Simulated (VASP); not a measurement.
# Tb (P6_3/mmc) in VASP: single point with PBE

Aim: the single point of Tb with PBE.

Program: VASP 6.6.1. These are calculated values, not measurements. Logs are shortened: lines on timing, memory, paths and dates and some standing lists are left out, and cuts for length are marked.

## 1. The cell of the first run

The structure is hexagonal, space group P6_3/mmc (No. 194). The conventional cell has a = 3.601 Å, b = 3.601 Å, c = 5.694 Å, α = 90.00°, β = 90.00°, γ = 120.00°. Within 4.6 Å of Tb (site symmetry -6m2) lie 12 Tb at 3.53 to 3.60 Å.

## 2. Single point, PBE, collinear spin, ferromagnetic start

INCAR reads:

```
SYSTEM = Tb
PREC = Accurate
ENCUT = 520
EDIFF = 1E-6
ISMEAR = -1
SIGMA = 0.05
LREAL = .False.
LASPH = .True.
NELM = 150
ALGO = Normal
ISIF = 2
LWAVE = .False.
LCHARG = .False.
ISPIN = 2
MAGMOM = 6 6
LORBIT = 11
LMAXMIX = 6
GGA = PE
NBANDS = 30
```

KPOINTS reads:

```
regular mesh
0
Gamma
  9 9 5
  0 0 0
```

POSCAR reads:

```
Tb
1.0
    3.6010000000      0.0000000000      0.0000000000
   -1.8005000000      3.1185574790      0.0000000000
    0.0000000000      0.0000000000      5.6936000000
Tb
2
Direct
    0.6666666667      0.3333333333      0.7500000000
    0.3333333333      0.6666666667      0.2500000000
```

Potentials or basis: VASP PAW PBE potentials, release 64 (Tb).

Command:

```
$ cat potpaw_PBE.64/Tb/POTCAR > POTCAR
$ mpirun -np 1 vasp_std > vasp.out
```

OUTCAR:

```text
SYSTEM = Tb
   PREC = Accurate
   ENCUT = 520
   EDIFF = 1E-6
   ISMEAR = -1
   LREAL = .False.
   LASPH = .True.
   NELM = 150
   ISIF = 2
   ISPIN = 2
   LORBIT = 11
   GGA = PE

 ion  position               nearest neighbor table
   1  0.667  0.333  0.750-   2 3.53   2 3.53   2 3.53   2 3.53   2 3.53   2 3.53
   2  0.333  0.667  0.250-   1 3.53   1 3.53   1 3.53   1 3.53   1 3.53   1 3.53

  LATTYP: Found a hexagonal cell.
 ALAT       =     3.6010000000
 C/A-ratio  =     1.5811163566

  Lattice vectors:

 A1 = (   3.6010000000,   0.0000000000,   0.0000000000)
 A2 = (  -1.8005000000,   3.1185574790,   0.0000000000)
 A3 = (   0.0000000000,   0.0000000000,   5.6936000000)

Analysis of symmetry for initial positions (statically):
=====================================================================
 Subroutine PRICEL returns:
 Original cell was already a primitive cell.

 Routine SETGRP: Setting up the symmetry group for a
 hexagonal supercell.

 Subroutine GETGRP returns: Found 24 space group operations
 (whereof 12 operations were pure point group operations)
 out of a pool of 24 trial point group operations.

The static configuration has the point symmetry D_3d.
 The point group associated with its full space group is D_6h.

Analysis of symmetry for dynamics (positions and initial velocities):
=====================================================================
 Subroutine PRICEL returns:
 Original cell was already a primitive cell.

 Routine SETGRP: Setting up the symmetry group for a
 hexagonal supercell.

 Subroutine GETGRP returns: Found 24 space group operations
 (whereof 12 operations were pure point group operations)
 out of a pool of 24 trial point group operations.

The dynamic configuration has the point symmetry D_3d.
 The point group associated with its full space group is D_6h.

Analysis of structural, dynamic, and magnetic symmetry:
=====================================================================
 Subroutine PRICEL returns:
 Original cell was already a primitive cell.

 Routine SETGRP: Setting up the symmetry group for a
 hexagonal supercell.

 Subroutine GETGRP returns: Found 24 space group operations
 (whereof 12 operations were pure point group operations)
 out of a pool of 24 trial point group operations.

The overall configuration has the point symmetry D_3d.
 The point group associated with its full space group is D_6h.

 Subroutine INISYM returns: Found 24 space group operations
 (whereof 12 operations are pure point group operations),
 and found     1 'primitive' translations

----------------------------------------------------------------------------------------

                                     Primitive cell

  volume of cell :      63.9387

  direct lattice vectors                    reciprocal lattice vectors
     3.601000000  0.000000000  0.000000000     0.277700639  0.160330539  0.000000000
    -1.800500000  3.118557479  0.000000000     0.000000000  0.320661077  0.000000000
     0.000000000  0.000000000  5.693600000     0.000000000  0.000000000  0.175635802

  length of vectors
     3.601000000  3.601000000  5.693600000     0.320661077  0.320661077  0.175635802

  position of ions in fractional coordinates (direct lattice)
     0.666666667  0.333333333  0.750000000
     0.333333333  0.666666667  0.250000000

  ion indices of the primitive-cell ions
   primitive index   ion index
                 1           1
                 2           2

----------------------------------------------------------------------------------------

 KPOINTS: regular mesh

Automatic generation of k-mesh.
 Grid dimensions read from file:
 generate k-points for:    9    9    5

 Generating k-lattice:

  Cartesian coordinates                     Fractional coordinates (reciprocal lattice)
     0.030855627  0.017814504  0.000000000     0.111111111  0.000000000  0.000000000
     0.000000000  0.035629009  0.000000000     0.000000000  0.111111111  0.000000000
     0.000000000  0.000000000  0.035127160     0.000000000  0.000000000  0.200000000

  Length of vectors
     0.035629009  0.035629009  0.035127160

  Shift w.r.t. Gamma in fractional coordinates (k-lattice)
     0.000000000  0.000000000  0.000000000

 Subroutine IBZKPT returns following result:
 ===========================================

 Found     36 irreducible k-points:

 Following reciprocal coordinates:
            Coordinates               Weight
  0.000000  0.000000  0.000000      1.000000
  0.111111 -0.000000  0.000000      6.000000
  0.222222  0.000000  0.000000      6.000000
  0.333333  0.000000  0.000000      6.000000
  0.444444  0.000000  0.000000      6.000000
  0.111111  0.111111  0.000000      6.000000
[... 16 lines left out ...]
  0.333333  0.222222  0.200000     24.000000
  0.333333  0.333333  0.200000      4.000000
 [... further k-points ...]
   k-points           NKPTS =     36   k-points in BZ     NKDIM =     36   number of bands    NBANDS=     30
   number of dos      NEDOS =    301   number of ions     NIONS =      2
   total plane-waves  NPLWV =  32928
   dimension x,y,z NGX =    28 NGY =   28 NGZ =   42
   dimension x,y,z NGXF=    56 NGYF=   56 NGZF=   84
   ions per type =               2
   NGX,Y,Z   is equivalent  to a cutoff of  12.93, 12.93, 12.26 a.u.
   NGXF,Y,Z  is equivalent  to a cutoff of  25.85, 25.85, 24.53 a.u.
 SYSTEM =  Tb
   PREC   = accura    normal or accurate (medium, high low for compatibility)
   ISTART =      0    job   : 0-new  1-cont  2-samecut
   ICHARG =      2    charge: 1-file 2-atom 10-const
   ISPIN  =      2    spin polarized calculation?
   LNONCOLLINEAR =      F non collinear calculations
   LSORBIT =      F    spin-orbit coupling
   LASPH  =      T    aspherical Exc in radial PAW
   ENCUT  =  520.0 eV  38.22 Ry    6.18 a.u.   6.70  6.70 10.59*2*pi/ulx,y,z
   NELM   =    150;   NELMIN=  2; NELMDL= -5     # of ELM steps
   EDIFF  = 0.1E-05   stopping-criterion for ELM
   LREAL  =      F    real-space projection
   EDIFFG = 0.1E-04   stopping-criterion for IOM
   NSW    =      0    number of steps for IOM
   IBRION =     -1    ionic relax: 0-MD 1-quasi-New 2-CG
   NFREE  =      0    steps in history (QN), initial steepest desc. (CG)
   ISIF   =      2    stress and relaxation
   ISYM   =      2    0-nonsym 1-usesym 2-fastsym
   POTIM  = 0.5000    time-step for ionic-motion
   TEBEG  =    0.0;   TEEND  =   0.0 temperature during run
   PSTRESS=    0.0 pullay stress
   NELECT =      38.0000    total number of electrons
   NUPDOWN=      -1.0000    fix difference up-down
   EMIN   =  10.00;   EMAX   =-10.00  energy-range for DOS
   EFERMI =   0.00;   METHOD = LEGACY
   ISMEAR =    -1;   SIGMA  =   0.05  broadening in eV -4-tet -1-fermi 0-gaus
   EFERMI_NEDOS =   21; number of points for ismear=-14 and -15
   IALGO  =     38    algorithm
   IMIX   =      4    mixing-type and parameters
     AMIX     =   0.40;   BMIX     =  1.00
     AMIX_MAG =   1.60;   BMIX_MAG =  1.00
  volume/ion in A,a.u.               =      31.97       215.74
  Fermi-wavevector in a.u.,A,eV,Ry     =   1.376411  2.601039 25.776330  1.894507
  Thomas-Fermi vector in A             =   2.501658
   LORBIT       =     11    0 simple, 1 ext, 2 COOP (PROOUT), +10 PAW based schemes
   GGA     = PE    functional components
   LHFCALC =     F    Hartree Fock is set to
   AEXX    =    0.0000 exact exchange contribution
   IVDW    =     0    specifies the selected vdW correction
   LEPSILON=     F    determine dielectric tensor
   LRPA    =     F    only Hartree local field effects (RPA)
 spin polarized calculation
  energy-cutoff  :      520.00
  volume of cell :       63.94
 maximum number of plane-waves:      1743
 NGX is ok and might be reduce to    28
   NGX = 13   NGY = 13   NGZ = 21

 number of electron      38.0000001 magnetization      12.1396261

 Free energy of the ion-electron system (eV)
  ---------------------------------------------------
  ext. energy  EPLUGINS =         0.00000000
  ---------------------------------------------------
  free energy    TOTEN  =       -18.93424680 eV

  energy without entropy =      -18.76152872  energy(sigma->0) =      -18.84788776

 E-fermi :   2.8864     XC(G=0): -10.1119

 val. band max:        2.8853455890   @ k =   0.2222   0.2222   0.2000
 cond. band min:       2.8864720178   @ k =   0.2222   0.0000   0.0000
 fundamental gap:      0.0011264288
 Fermi energy:         2.8863675138

 spin component 1

 k-point     1 :       0.0000    0.0000    0.0000
  band No.  band energies     occupation
      1     -43.2953      1.00000
      2     -43.2248      1.00000
      3     -20.3875      1.00000
      4     -19.6322      1.00000
      5     -19.5967      1.00000
      6     -19.5967      1.00000
[... 22 lines left out ...]
     29       5.3427      0.00000
     30       5.3427      0.00000

 k-point     2 :       0.1111   -0.0000    0.0000
  band No.  band energies     occupation
      1     -43.2893      1.00000
      2     -43.2225      1.00000
      3     -20.3600      1.00000
      4     -19.6556      1.00000
      5     -19.6450      1.00000
      6     -19.6163      1.00000
[... 22 lines left out ...]
     29       5.3358      0.00000
     30       5.4805      0.00000

 k-point     3 :       0.2222    0.0000    0.0000
  band No.  band energies     occupation
      1     -43.2736      1.00000
      2     -43.2175      1.00000
      3     -20.2842      1.00000
      4     -19.8049      1.00000
      5     -19.6953      1.00000
      6     -19.6836      1.00000
[... 22 lines left out ...]
     29       5.0211      0.00000
     30       5.8002      0.00000

 k-point     4 :       0.3333    0.0000    0.0000
  band No.  band energies     occupation
      1     -43.2540      1.00000
      2     -43.2133      1.00000
      3     -20.1796      1.00000
      4     -19.9740      1.00000
      5     -19.8553      1.00000
      6     -19.7456      1.00000
[... 616 lines left out ...]
     29       4.6759      0.00000
     30       6.6763      0.00000

 k-point    23 :       0.3333    0.2222    0.2000
  band No.  band energies     occupation
      1     -43.2289      1.00000
      2     -43.2160      1.00000
      3     -20.1178      1.00000
      4     -20.0372      1.00000
      5     -19.9267      1.00000
      6     -19.8233      1.00000
[... 22 lines left out ...]
     29       5.1878      0.00000
     30       7.3022      0.00000

 k-point    24 :       0.3333    0.3333    0.2000
  band No.  band energies     occupation
      1     -43.2204      1.00000
      2     -43.2204      1.00000
      3     -20.0494      1.00000
      4     -20.0494      1.00000
      5     -19.9815      1.00000
      6     -19.7821      1.00000
[... 22 lines left out ...]
     29       5.4241      0.00000
     30       7.4096      0.00000

 [... further k-points ...]

 spin component 2

 k-point     1 :       0.0000    0.0000    0.0000
  band No.  band energies     occupation
      1     -40.6947      1.00000
      2     -40.6086      1.00000
      3     -18.5462      1.00000
      4     -17.7067      1.00000
      5     -17.7067      1.00000
      6     -17.6493      1.00000
[... 22 lines left out ...]
     29       6.1321      0.00000
     30       6.1322      0.00000

 k-point     2 :       0.1111   -0.0000    0.0000
  band No.  band energies     occupation
      1     -40.6873      1.00000
      2     -40.6058      1.00000
      3     -18.5134      1.00000
      4     -17.7781      1.00000
      5     -17.7302      1.00000
      6     -17.6643      1.00000
[... 22 lines left out ...]
     29       6.1325      0.00000
     30       6.3423      0.00000

 k-point     3 :       0.2222    0.0000    0.0000
  band No.  band energies     occupation
      1     -40.6680      1.00000
      2     -40.5995      1.00000
      3     -18.4229      1.00000
      4     -17.9586      1.00000
      5     -17.8311      1.00000
      6     -17.7866      1.00000
[... 22 lines left out ...]
     29       5.8385      0.00000
     30       6.6150      0.00000

 k-point     4 :       0.3333    0.0000    0.0000
  band No.  band energies     occupation
      1     -40.6438      1.00000
      2     -40.5942      1.00000
      3     -18.2980      1.00000
      4     -18.1623      1.00000
      5     -18.0206      1.00000
      6     -17.8470      1.00000
[... 616 lines left out ...]
     29       5.3903      0.00000
     30       7.5670      0.00000

 k-point    23 :       0.3333    0.2222    0.2000
  band No.  band energies     occupation
      1     -40.6131      1.00000
      2     -40.5973      1.00000
      3     -18.2836      1.00000
      4     -18.2024      1.00000
      5     -18.0693      1.00000
      6     -17.9419      1.00000
[... 22 lines left out ...]
     29       5.8935      0.00000
     30       8.2146      0.00000

 k-point    24 :       0.3333    0.3333    0.2000
  band No.  band energies     occupation
      1     -40.6026      1.00000
      2     -40.6026      1.00000
      3     -18.1940      1.00000
      4     -18.1940      1.00000
      5     -18.1714      1.00000
      6     -17.9329      1.00000
[... 22 lines left out ...]
     29       6.1025      0.00000
     30       8.3193      0.00000

 [... further k-points ...]
[... 5 lines left out ...]
  --------------------------------------------------------------------------------------
  -------------------------------------------------------------------------------------
  Total       -0.0201084     -0.0201084      0.3287284      0.0000000      0.0000000      0.0000000
  in kB       -0.5038758     -0.5038758      8.2372839      0.0000000      0.0000000      0.0000000
  external PRESSURE =       2.4098441 kB  Pullay stress =       0.0000000 kB

 VOLUME and BASIS-vectors are now :
 -----------------------------------------------------------------------------
  energy-cutoff  :      520.00
  volume of cell :       63.94
      direct lattice vectors                 reciprocal lattice vectors
     3.601000000  0.000000000  0.000000000     0.277700639  0.160330539  0.000000000
    -1.800500000  3.118557479  0.000000000     0.000000000  0.320661077  0.000000000
     0.000000000  0.000000000  5.693600000     0.000000000  0.000000000  0.175635802

 POSITION                                       TOTAL-FORCE (eV/Angst)
 -----------------------------------------------------------------------------------
      1.80050      1.03952      4.27020        -0.000000      0.000000      0.000000
     -0.00000      2.07904      1.42340         0.000000      0.000000      0.000000
 -----------------------------------------------------------------------------------
    total drift:                               -0.000000      0.000000     -0.000000

  FREE ENERGIE OF THE ION-ELECTRON SYSTEM (eV)
  ---------------------------------------------------
  free  energy   TOTEN  =       -18.9342467964 eV

  energy  without entropy=      -18.7615287232  energy(sigma->0) =      -18.84788776

 total charge

# of ion       s       p       d       f       tot
--------------------------------------------------
    1        2.087   5.598   0.521   8.097  16.303
    2        2.087   5.598   0.521   8.097  16.303
--------------------------------------------------
tot          4.175  11.197   1.042  16.193  32.607

 magnetization (x)

# of ion       s       p       d       f       tot
--------------------------------------------------
    1        0.002  -0.041   0.108   5.707   5.776
    2        0.002  -0.041   0.108   5.707   5.776
--------------------------------------------------
tot          0.004  -0.082   0.215  11.414  11.552
```

It took 16 min on 1 thread of Intel Xeon Platinum 8259CL at 2.50GHz (Skylake/Cascade Lake), shared host; peak memory 0.27 GiB.

What came out:

| Quantity | Value |
| --- | --- |
| Free energy | -18.9342 eV |
| Pressure | 0.2 GPa |
| Net moment | 12.14 μB per cell |
| Site moments | Tb +5.78 μB |
| Valence electrons inside the program's atomic spheres | Tb 16.30 |

Stress tensor (GPa, compression positive):
```
-0.05  0.00  0.00
 0.00 -0.05  0.00
 0.00  0.00  0.82
```

Levels at points of the mesh, in eV from the Fermi level:
Spin up:
```csv
k point,band 23,band 24,band 25,band 26,band 27,band 28
"(0.00, 0.00, 0.00)",-3.73,-2.20,1.26,1.77,1.77,1.99
```
Spin down:
```csv
k point,band 10,band 11,band 12,band 13,band 14,band 15
"(0.00, 0.00, 0.00)",-1.68,-0.20,-0.12,0.04,0.09,0.09
```

Caveat: the magnetic or orbital state may not be the lowest; spin-orbit coupling is left out, which moves the levels of the heavy elements; semilocal functionals describe open f shells poorly, which spoils levels, moments and volumes.
